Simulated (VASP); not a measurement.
# SrCuO3 in VASP: a series of runs, part 2 of 2

VASP 6.6.1.

## Step 3: Single point, r2SCAN

File POSCAR:

```
SrCuO3
1.0
    3.8384010000      0.0000000000      0.0000000000
    0.0000000000      3.8384010000      0.0000000000
    0.0000000000      0.0000000000      3.8384010000
Sr Cu O
1 1 3
Direct
    0.5000000000      0.5000000000      0.5000000000
    0.0000000000      0.0000000000     -0.0260525151
    0.5000000000      0.0000000000      0.0000000000
    0.0000000000      0.5000000000      0.0000000000
    0.0000000000      0.0000000000      0.5000000000
```

File INCAR.step1:

```
SYSTEM = SrCuO3
  PREC = Accurate
  ENCUT = 520
  ISMEAR = -1
  SIGMA = 0.02
  LREAL = .FALSE.
  LASPH = .TRUE.
  NELM = 60
  NBANDS = 28
  GGA = PE
  ALGO = Normal
  EDIFF = 1E-4
  LWAVE = .TRUE.
  LCHARG = .FALSE.
```

File INCAR.step2:

```
SYSTEM = SrCuO3
  PREC = Accurate
  ENCUT = 520
  EDIFF = 1E-6
  ISMEAR = -1
  SIGMA = 0.02
  LREAL = .FALSE.
  LASPH = .TRUE.
  NELM = 60
  ALGO = Normal
  ISIF = 2
  LWAVE = .FALSE.
  LCHARG = .FALSE.
  METAGGA = R2SCAN
  LMIXTAU = .TRUE.
  NBANDS = 28
  ISTART = 1
```

File KPOINTS:

```
Automatic mesh
0
G
  4 4 4
  0 0 0
```

Potentials or basis: VASP PAW PBE potentials, release 64 (Sr_sv, Cu, O).

Run with:

```sh
$ cat potpaw_PBE.64/Sr_sv/POTCAR potpaw_PBE.64/Cu/POTCAR potpaw_PBE.64/O/POTCAR > POTCAR
$ cp INCAR.step1 INCAR
$ mpirun -np 1 vasp_std > vasp.out
$ cp INCAR.step2 INCAR
$ mpirun -np 1 vasp_std > vasp.out
```

OUTCAR:

```text
SYSTEM = SrCuO3
   PREC = Accurate
   ENCUT = 520
   EDIFF = 1E-6
   ISMEAR = -1
   LREAL = .FALSE.
   LASPH = .TRUE.
   NELM = 60
   ISIF = 2
   METAGGA = R2SCAN
   ISTART = 1

 ion  position               nearest neighbor table
   1  0.500  0.500  0.500-   3 2.71   4 2.71   5 2.71   3 2.71   4 2.71   3 2.71   5 2.71   3 2.71
                             4 2.71   5 2.71   4 2.71   5 2.71   2 3.27   2 3.27   2 3.27   2 3.27
   2  0.000  0.000  0.974-   5 1.82   4 1.92   3 1.92   4 1.92   3 1.92   5 2.02   1 3.27   1 3.27
                             1 3.27   1 3.27   1 3.38   1 3.38   1 3.38   1 3.38
   3  0.500  0.000  0.000-   2 1.92   2 1.92   1 2.71   1 2.71   1 2.71   1 2.71
   4  0.000  0.500  0.000-   2 1.92   2 1.92   1 2.71   1 2.71   1 2.71   1 2.71
   5  0.000  0.000  0.500-   2 1.82   2 2.02   1 2.71   1 2.71   1 2.71   1 2.71

  LATTYP: Found a simple cubic cell.
 ALAT       =     3.8384010000

  Lattice vectors:

 A1 = (   3.8384010000,   0.0000000000,   0.0000000000)
 A2 = (   0.0000000000,   3.8384010000,   0.0000000000)
 A3 = (   0.0000000000,   0.0000000000,   3.8384010000)

Analysis of symmetry for initial positions (statically):
=====================================================================
 Subroutine PRICEL returns:
 Original cell was already a primitive cell.

 Routine SETGRP: Setting up the symmetry group for a
 simple cubic supercell.

 Subroutine GETGRP returns: Found  8 space group operations
 (whereof  8 operations were pure point group operations)
 out of a pool of 48 trial point group operations.

The static configuration has the point symmetry C_4v.

Analysis of symmetry for dynamics (positions and initial velocities):
=====================================================================
 Subroutine PRICEL returns:
 Original cell was already a primitive cell.

 Routine SETGRP: Setting up the symmetry group for a
 simple cubic supercell.
[... 121 lines left out ...]
   IALGO  =     38    algorithm
   IMIX   =      4    mixing-type and parameters
     AMIX     =   0.40;   BMIX     =  1.00
     AMIX_MAG =   1.60;   BMIX_MAG =  1.00
  volume/ion in A,a.u.               =      11.31        76.33
  Fermi-wavevector in a.u.,A,eV,Ry     =   1.446370  2.733243 28.463193  2.091986
  Thomas-Fermi vector in A             =   2.564446
   LORBIT       =      0    0 simple, 1 ext, 2 COOP (PROOUT), +10 PAW based schemes
   METAGGA = R2SCAN    functional components
   LHFCALC =     F    Hartree Fock is set to
   AEXX    =    0.0000 exact exchange contribution
   IVDW    =     0    specifies the selected vdW correction
   LEPSILON=     F    determine dielectric tensor
   LRPA    =     F    only Hartree local field effects (RPA)
 non-spin polarized calculation
  energy-cutoff  :      520.00
  volume of cell :       56.55
 maximum number of plane-waves:      1568
 NGX is ok and might be reduce to    30
   NGX = 15   NGY = 15   NGZ = 15

 number of electron      39.0000016 magnetization

 Free energy of the ion-electron system (eV)
  ---------------------------------------------------
  ext. energy  EPLUGINS =         0.00000000
  ---------------------------------------------------
  free energy    TOTEN  =       -51.57599428 eV

  energy without entropy =      -51.57355949  energy(sigma->0) =      -51.57477688

 E-fermi :   2.8348     XC(G=0): -12.1020

 val. band max:        2.8015304856   @ k =   0.2500   0.0000   0.0000
 cond. band min:       2.8607095319   @ k =   0.0000   0.5000   0.5000
 fundamental gap:      0.0591790462
 Fermi energy:         2.8348201328

 k-point     1 :       0.0000    0.0000    0.0000
  band No.  band energies     occupation
      1     -30.2805      2.00000
      2     -16.1120      2.00000
      3     -14.4987      2.00000
      4     -14.4489      2.00000
      5     -11.6737      2.00000
      6     -11.6737      2.00000
[... 547 lines left out ...]
     27      15.5140      0.00000
     28      18.7097      0.00000

------------------------ aborting loop because EDIFF is reached ----------------------------------------

  FORCE on cell =-STRESS in cart. coord.  units (eV):
  Direction    XX          YY          ZZ          XY          YZ          ZX
  --------------------------------------------------------------------------------------
  -------------------------------------------------------------------------------------
  Total       -0.1309933     -0.1309933      0.6964768      0.0000000     -0.0000000      0.0000000
  in kB       -3.7111498     -3.7111498     19.7317781      0.0000000     -0.0000000      0.0000000
  external PRESSURE =       4.1031595 kB  Pullay stress =       0.0000000 kB

 VOLUME and BASIS-vectors are now :
 -----------------------------------------------------------------------------
  energy-cutoff  :      520.00
  volume of cell :       56.55
      direct lattice vectors                 reciprocal lattice vectors
     3.838401000  0.000000000  0.000000000     0.260525151  0.000000000  0.000000000
     0.000000000  3.838401000  0.000000000     0.000000000  0.260525151  0.000000000
     0.000000000  0.000000000  3.838401000     0.000000000  0.000000000  0.260525151

 POSITION                                       TOTAL-FORCE (eV/Angst)
 -----------------------------------------------------------------------------------
      1.91920      1.91920      1.91920         0.000000      0.000000     -0.209106
      0.00000      0.00000      3.73840        -0.000000     -0.000000      1.713149
      1.91920      0.00000      0.00000         0.000000     -0.000000     -0.095490
      0.00000      1.91920      0.00000         0.000000     -0.000000     -0.095490
      0.00000      0.00000      1.91920         0.000000     -0.000000     -1.313063
 -----------------------------------------------------------------------------------
    total drift:                               -0.000000     -0.000000      0.001586

  FREE ENERGIE OF THE ION-ELECTRON SYSTEM (eV)
  ---------------------------------------------------
  free  energy   TOTEN  =       -51.5759942828 eV

  energy  without entropy=      -51.5735594871  energy(sigma->0) =      -51.57477688
```

It used 190 s of CPU time on 1 thread of AMD EPYC 7R13 Processor (Zen 3), with other jobs on the host.

Results:

- Free energy: -51.5760 eV
- Pressure: 0.4 GPa
- Largest force: 1.713 eV/Å

Forces in eV/Å, atoms in the order of the input:
```
Sr   0.000  0.000 -0.209
Cu   0.000  0.000  1.713
O    0.000  0.000 -0.095
O    0.000  0.000 -0.095
O    0.000  0.000 -1.313
```

Stress tensor (GPa, compression positive):
```
-0.37  0.00  0.00
 0.00 -0.37  0.00
 0.00  0.00  1.97
```

Levels at points of the mesh, in eV from the Fermi level:
| k point | band 16 | band 17 | band 18 | band 19 | band 20 | band 21 | band 22 | band 23 | band 24 | band 25 |
| --- | --- | --- | --- | --- | --- | --- | --- | --- | --- | --- |
| (0.00, 0.00, 0.00) | -1.02 | -1.02 | -0.99 | -0.29 | -0.29 | -0.21 | 6.67 | 6.68 | 7.67 | 9.33 |
| (0.50, 0.00, 0.00) | -1.82 | -0.78 | -0.74 | -0.52 | -0.51 | 0.16 | 8.59 | 8.93 | 9.63 | 11.01 |
| (0.00, 0.00, 0.50) | -1.71 | -0.88 | -0.88 | -0.47 | -0.47 | 0.23 | 8.59 | 8.92 | 9.62 | 11.03 |
| (0.50, 0.50, 0.00) | -1.49 | -1.26 | -0.85 | -0.85 | 0.05 | 2.45 | 9.42 | 9.57 | 11.01 | 11.01 |
| (0.00, 0.50, 0.50) | -1.41 | -1.10 | -0.88 | -0.83 | 0.03 | 2.46 | 9.43 | 9.56 | 11.00 | 11.02 |
| (0.50, 0.50, 0.50) | -0.98 | 0.11 | 0.11 | 0.14 | 2.46 | 2.47 | 8.35 | 8.35 | 8.36 | 11.23 |

Caveat: the k points lie up to 0.41 Å⁻¹ apart; the PAW data sets were made with another functional, which shifts forces and pressure a little; an odd number of electrons without spin polarisation forces a metal; a magnetic or distorted state may lie lower; semilocal functionals often make such compounds metallic where correlation or magnetic order opens a gap, which also shifts bond lengths. With open d or f shells a metallic result of r2SCAN can be an artefact of self-interaction; +U or a hybrid may open a gap.

## Step 4: Single point, r2SCAN

POSCAR: that of step 3 with these lines changed.

```diff
@@ -9,3 +9,3 @@
     0.5000000000      0.5000000000      0.5000000000
-    0.0000000000      0.0000000000     -0.0260525151
+    0.0000000000      0.0000000000      0.0260525151
     0.5000000000      0.0000000000      0.0000000000
```

File INCAR.step1:

```
SYSTEM = SrCuO3
PREC = Accurate
ENCUT = 520
ISMEAR = -1
SIGMA = 0.02
LREAL = .False.
LASPH = .True.
NELM = 80
NBANDS = 28
GGA = PE
ALGO = Normal
EDIFF = 1E-4
LWAVE = .True.
LCHARG = .False.
```

File INCAR.step2:

```
SYSTEM = SrCuO3
PREC = Accurate
ENCUT = 520
EDIFF = 1E-6
ISMEAR = -1
SIGMA = 0.02
LREAL = .False.
LASPH = .True.
NELM = 80
ALGO = Normal
ISIF = 2
LWAVE = .False.
LCHARG = .False.
METAGGA = R2SCAN
LMIXTAU = .True.
NBANDS = 28
ISTART = 1
```

File KPOINTS:

```
regular mesh
0
Gamma
  4 4 4
  0 0 0
```

Run with:

```sh
$ cat potpaw_PBE.64/Sr_sv/POTCAR potpaw_PBE.64/Cu/POTCAR potpaw_PBE.64/O/POTCAR > POTCAR
$ cp INCAR.step1 INCAR
$ mpirun -np 1 vasp_std > vasp.out
$ cp INCAR.step2 INCAR
$ mpirun -np 1 vasp_std > vasp.out
```

It used 160 s of CPU time on 1 thread of AMD EPYC 7R13 Processor (Zen 3) (shared host).

The run converged. Its results:

* Free energy: -51.5760 eV
* Pressure: 0.4 GPa
* Largest force: 1.713 eV/Å

Forces in eV/Å, atoms in the order of the input:
```
Sr   0.000  0.000  0.209
Cu   0.000  0.000 -1.713
O    0.000  0.000  0.095
O    0.000  0.000  0.095
O    0.000  0.000  1.313
```

Stress tensor (GPa, compression positive):
```
-0.37  0.00  0.00
 0.00 -0.37  0.00
 0.00  0.00  1.97
```

Levels at points of the mesh, in eV from the Fermi level:
```tsv
k point	band 16	band 17	band 18	band 19	band 20	band 21	band 22	band 23	band 24	band 25
(0.00, 0.00, 0.00)	-1.02	-1.02	-0.99	-0.29	-0.29	-0.21	6.67	6.68	7.67	9.33
(0.50, 0.00, 0.00)	-1.82	-0.78	-0.74	-0.52	-0.51	0.16	8.59	8.93	9.63	11.01
(0.00, 0.00, 0.50)	-1.71	-0.88	-0.88	-0.47	-0.47	0.23	8.59	8.92	9.62	11.03
(0.50, 0.50, 0.00)	-1.49	-1.26	-0.85	-0.85	0.05	2.45	9.42	9.57	11.01	11.01
(0.00, 0.50, 0.50)	-1.41	-1.10	-0.88	-0.83	0.03	2.46	9.43	9.56	11.00	11.02
(0.50, 0.50, 0.50)	-0.98	0.11	0.11	0.14	2.46	2.47	8.35	8.35	8.36	11.23
```

Caveat: the k points lie up to 0.41 Å⁻¹ apart; the PAW data sets were made with another functional, which shifts forces and pressure a little; an odd number of electrons without spin polarisation forces a metal; a magnetic or distorted state may lie lower; semilocal functionals often make such compounds metallic where correlation or magnetic order opens a gap, which also shifts bond lengths. With open d or f shells a metallic result of r2SCAN can be an artefact of self-interaction; +U or a hybrid may open a gap.
